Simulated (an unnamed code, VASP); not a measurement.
# EuTiO3: VASP beside the unnamed code, part 2 of 3

One calculation is typed for both programs; each brings its own data sets and cutoff. How far apart do they land? The cell is taken from a series of VASP runs on this material, whose earlier steps may have relaxed, scaled or displaced it; both programs get it as it stands.

VASP 6.6.1 and the unnamed code.

So far: Set-up; the unnamed code: relaxation of cell and atoms, LDA, DFT+U.

**3. VASP: relaxation of cell and atoms, LDA, DFT+U**

Level of this step: LDA, DFT+U (Eu f 6 eV, Ti d 4 eV), spin-polarised from a ferromagnetic start; plane waves and PAW (Eu, Ti_sv, O) (VASP).

The same cell, functional (in two slightly different forms), mesh and smearing now go to VASP, with its own data sets and cutoff.

Lines of VASP's logs that name or quote its potential files are left out.

INCAR

```
SYSTEM = EuTiO3
PREC = Accurate
ENCUT = 520
EDIFF = 1E-07
NELM = 150
ISMEAR = 0
SIGMA = 0.03
LREAL = .FALSE.
ALGO = Normal
GGA = CA
NBANDS = 37
ISPIN = 2
MAGMOM = 7 1 0 0 0
LDAU = .TRUE.
LDAUTYPE = 2
LDAUL = 3 2 -1
LDAUU = 6 4 0
LDAUJ = 0 0 0
LDAUPRINT = 1
LASPH = .TRUE.
LMAXMIX = 6
AMIX = 0.2
BMIX = 1E-04
AMIX_MAG = 0.8
BMIX_MAG = 1E-04
LORBIT = 11
LWAVE = .FALSE.
LCHARG = .FALSE.
KPAR = 8
IBRION = 2
NSW = 50
ISIF = 3
EDIFFG = -0.002
```

POSCAR

```
EuTiO3
1.0
    3.8832407521      0.0000000000      0.0000000000
    0.0000000000      3.8832407521      0.0000000000
    0.0000000000      0.0000000000      3.8832407521
Eu Ti O
1 1 3
Direct
    0.0000000000      0.0000000000      0.0000000000
    0.5000000000      0.5000000000      0.5000000000
    0.5000000000      0.0000000000      0.5000000000
    0.0000000000      0.5000000000      0.5000000000
    0.5000000000      0.5000000000      0.0000000000
```

KPOINTS

```
Automatic mesh
0
Gamma
6 6 6
0 0 0
```

Potentials, in the order of the species: Eu, Ti_sv and O (PBE family, release 64).

The run is started by

```sh
mpirun -np 8 vasp_std
```

Output:

```text
[banner, memory and clock lines left out]
running    8 mpi-ranks, on    1 nodes
 distrk:  each k-point on    1 cores,    8 groups
 distr:  one band on    1 cores,    1 groups

 POSCAR found type information on POSCAR EuTiO
 POSCAR found :  3 types and       5 ions
|                                                                             |
|           W    W    AA    RRRRR   N    N  II  N    N   GGGG   !!!           |
|           W    W   A  A   R    R  NN   N  II  NN   N  G    G  !!!           |
|           W    W  A    A  R    R  N N  N  II  N N  N  G       !!!           |
|           W WW W  AAAAAA  RRRRR   N  N N  II  N  N N  G  GGG   !            |
|           WW  WW  A    A  R   R   N   NN  II  N   NN  G    G                |
|           W    W  A    A  R    R  N    N  II  N    N   GGGG   !!!           |
|                                                                             |
|     For optimal performance we recommend to set                             |
|       NCORE = 2 up to number-of-cores-per-socket                            |
|     NCORE specifies how many cores store one orbital (NPAR=cpu/NCORE).      |
|     This setting can greatly improve the performance of VASP for DFT.       |
|     The default, NCORE=1 might be grossly inefficient on modern             |
|     multi-core architectures or massively parallel machines. Do your        |
|     Unfortunately you need to use the default for GW and RPA                |
|     calculations (for HF NCORE is supported but not extensively tested      |
|     yet).                                                                   |
|                                                                             |

|                                                                             |
|               ----> ADVICE to this user running VASP <----                  |
|                                                                             |
|     You enforced a specific xc type in the INCAR file but a different       |
|     [... a line on the potential file left out ...]
|     I HOPE YOU KNOW WHAT YOU ARE DOING!                                     |
|                                                                             |

 LDA part: xc-table for (Slater(with rela. corr.)+CA(PZ))
 , standard interpolation
 POSCAR, INCAR and KPOINTS ok, starting setup
 FFT: planning ... GRIDC
 FFT: planning ... GRID_SOFT
 FFT: planning ... GRID
 WAVECAR not read
 entering main loop
       N       E                     dE             d eps       ncg     rms          rms(c)
DAV:   1     0.470416324014E+03    0.47042E+03   -0.20483E+04  4532   0.522E+03
DAV:   2     0.187866040778E+02   -0.45163E+03   -0.38756E+03  4354   0.764E+02
DAV:   3    -0.473723682325E+02   -0.66159E+02   -0.64862E+02  4786   0.193E+02
DAV:   4    -0.531949039942E+02   -0.58225E+01   -0.57935E+01  5702   0.432E+01
DAV:   5    -0.538594765698E+02   -0.66457E+00   -0.66372E+00  5046   0.129E+01    0.391E+01
DAV:   6    -0.514126391195E+02    0.24468E+01   -0.11302E+01  4612   0.369E+01    0.193E+01
DAV:   7    -0.500701658982E+02    0.13425E+01   -0.10193E+01  5104   0.270E+01    0.144E+01
DAV:   8    -0.501039173677E+02   -0.33751E-01   -0.15873E+00  4757   0.127E+01    0.128E+01
DAV:   9    -0.500765601753E+02    0.27357E-01   -0.26295E-01  4995   0.668E+00    0.868E+00
DAV:  10    -0.500705731616E+02    0.59870E-02   -0.83701E-02  4771   0.482E+00    0.425E+00
DAV:  11    -0.500622600290E+02    0.83131E-02   -0.65768E-02  5134   0.220E+00    0.207E+00
DAV:  12    -0.500663539198E+02   -0.40939E-02   -0.13338E-02  4658   0.183E+00    0.173E+00
DAV:  13    -0.500649475743E+02    0.14063E-02   -0.23812E-03  5055   0.543E-01    0.141E+00
DAV:  14    -0.500647590442E+02    0.18853E-03   -0.46362E-04  5270   0.218E-01    0.116E+00
DAV:  15    -0.500638614519E+02    0.89759E-03   -0.19911E-03  4139   0.440E-01    0.228E-01
DAV:  16    -0.500638558748E+02    0.55771E-05   -0.38102E-04  5208   0.302E-01    0.533E-02
DAV:  17    -0.500638413187E+02    0.14556E-04   -0.10283E-04  4608   0.155E-01    0.774E-02
DAV:  18    -0.500638439686E+02   -0.26499E-05   -0.25707E-05  5544   0.504E-02    0.950E-02
DAV:  19    -0.500638449408E+02   -0.97220E-06   -0.35332E-06  5241   0.170E-02    0.412E-02
DAV:  20    -0.500638444214E+02    0.51941E-06   -0.24624E-06  5059   0.221E-02    0.997E-03
DAV:  21    -0.500638444250E+02   -0.36289E-08   -0.87884E-07  4935   0.106E-02
   1 F= -.50063844E+02 E0= -.50063844E+02  d E =-.500638E+02  mag=     7.0000
 curvature:   0.00 expect dE= 0.000E+00 dE for cont linesearch  0.000E+00
 trial: gam= 0.00000 g(F)=  0.000E+00 g(S)=  0.112E-04 ort = 0.000E+00 (trialstep = 0.100E+01)
 search vector abs. value=  0.112E-04
 bond charge predicted
       N       E                     dE             d eps       ncg     rms          rms(c)
DAV:   1    -0.500640357764E+02   -0.19136E-03   -0.28707E-03  4130   0.583E-01    0.622E-01
DAV:   2    -0.500638904534E+02    0.14532E-03   -0.50209E-04  4669   0.356E-01    0.215E-01
DAV:   3    -0.500638506645E+02    0.39789E-04   -0.11012E-04  4401   0.135E-01    0.152E-01
DAV:   4    -0.500638421280E+02    0.85365E-05   -0.31711E-05  5344   0.430E-02    0.357E-02
DAV:   5    -0.500638381132E+02    0.40148E-05   -0.14116E-05  5269   0.341E-02    0.834E-02
DAV:   6    -0.500638383716E+02   -0.25850E-06   -0.34686E-06  5347   0.107E-02    0.554E-02
DAV:   7    -0.500638393250E+02   -0.95337E-06   -0.62791E-06  5097   0.104E-02    0.231E-02
DAV:   8    -0.500638395585E+02   -0.23353E-06   -0.61993E-07  4616   0.818E-03    0.665E-03
DAV:   9    -0.500638395668E+02   -0.83000E-08   -0.11783E-07  2880   0.267E-03
   2 F= -.50063840E+02 E0= -.50063840E+02  d E =0.485817E-05  mag=     7.0000
 trial-energy change:    0.000005  1 .order    0.000003   -0.000011    0.000017
 step:   0.3062(harm=  0.3998)  dis= 0.00000  next Energy=   -50.063846 (dE=-0.165E-05)
 bond charge predicted
       N       E                     dE             d eps       ncg     rms          rms(c)
DAV:   1    -0.500639408445E+02   -0.10129E-03   -0.13907E-03  4142   0.403E-01    0.426E-01
DAV:   2    -0.500638716179E+02    0.69227E-04   -0.24008E-04  4708   0.242E-01    0.150E-01
DAV:   3    -0.500638514524E+02    0.20165E-04   -0.54105E-05  4397   0.950E-02    0.103E-01
DAV:   4    -0.500638470853E+02    0.43672E-05   -0.15700E-05  5351   0.303E-02    0.239E-02
DAV:   5    -0.500638450898E+02    0.19955E-05   -0.62855E-06  5247   0.228E-02    0.546E-02
DAV:   6    -0.500638450728E+02    0.16948E-07   -0.15193E-06  5146   0.696E-03    0.357E-02
DAV:   7    -0.500638453721E+02   -0.29926E-06   -0.27736E-06  5108   0.755E-03    0.173E-02
DAV:   8    -0.500638455037E+02   -0.13165E-06   -0.35776E-07  4055   0.615E-03    0.282E-03
DAV:   9    -0.500638454970E+02    0.66948E-08   -0.85435E-08  2612   0.253E-03
   3 F= -.50063845E+02 E0= -.50063845E+02  d E =-.107202E-05  mag=     7.0000
 curvature:  -0.20 expect dE=-0.597E-08 dE for cont linesearch -0.597E-08
 trial: gam=-0.04956 g(F)=  0.157E-63 g(S)=  0.306E-07 ort = 0.585E-06 (trialstep = 0.861E+00)
 search vector abs. value=  0.184E-09
 reached required accuracy - stopping structural energy minimisation
```

(Part 2 of 3 ends here.)

[Lines on the potential files, build, host, timing and source positions are cut from VASP's logs without a mark.]

[Logs are printed without paths, hosts, clocks, repeated set-up lines and the standing remarks that a program may print on its own settings, such as how far it seeks lower states.]

[Hosts, paths, dates, database ids (printed as entryN), source tags and the programs' standing remarks are cut or masked in the printed files.]
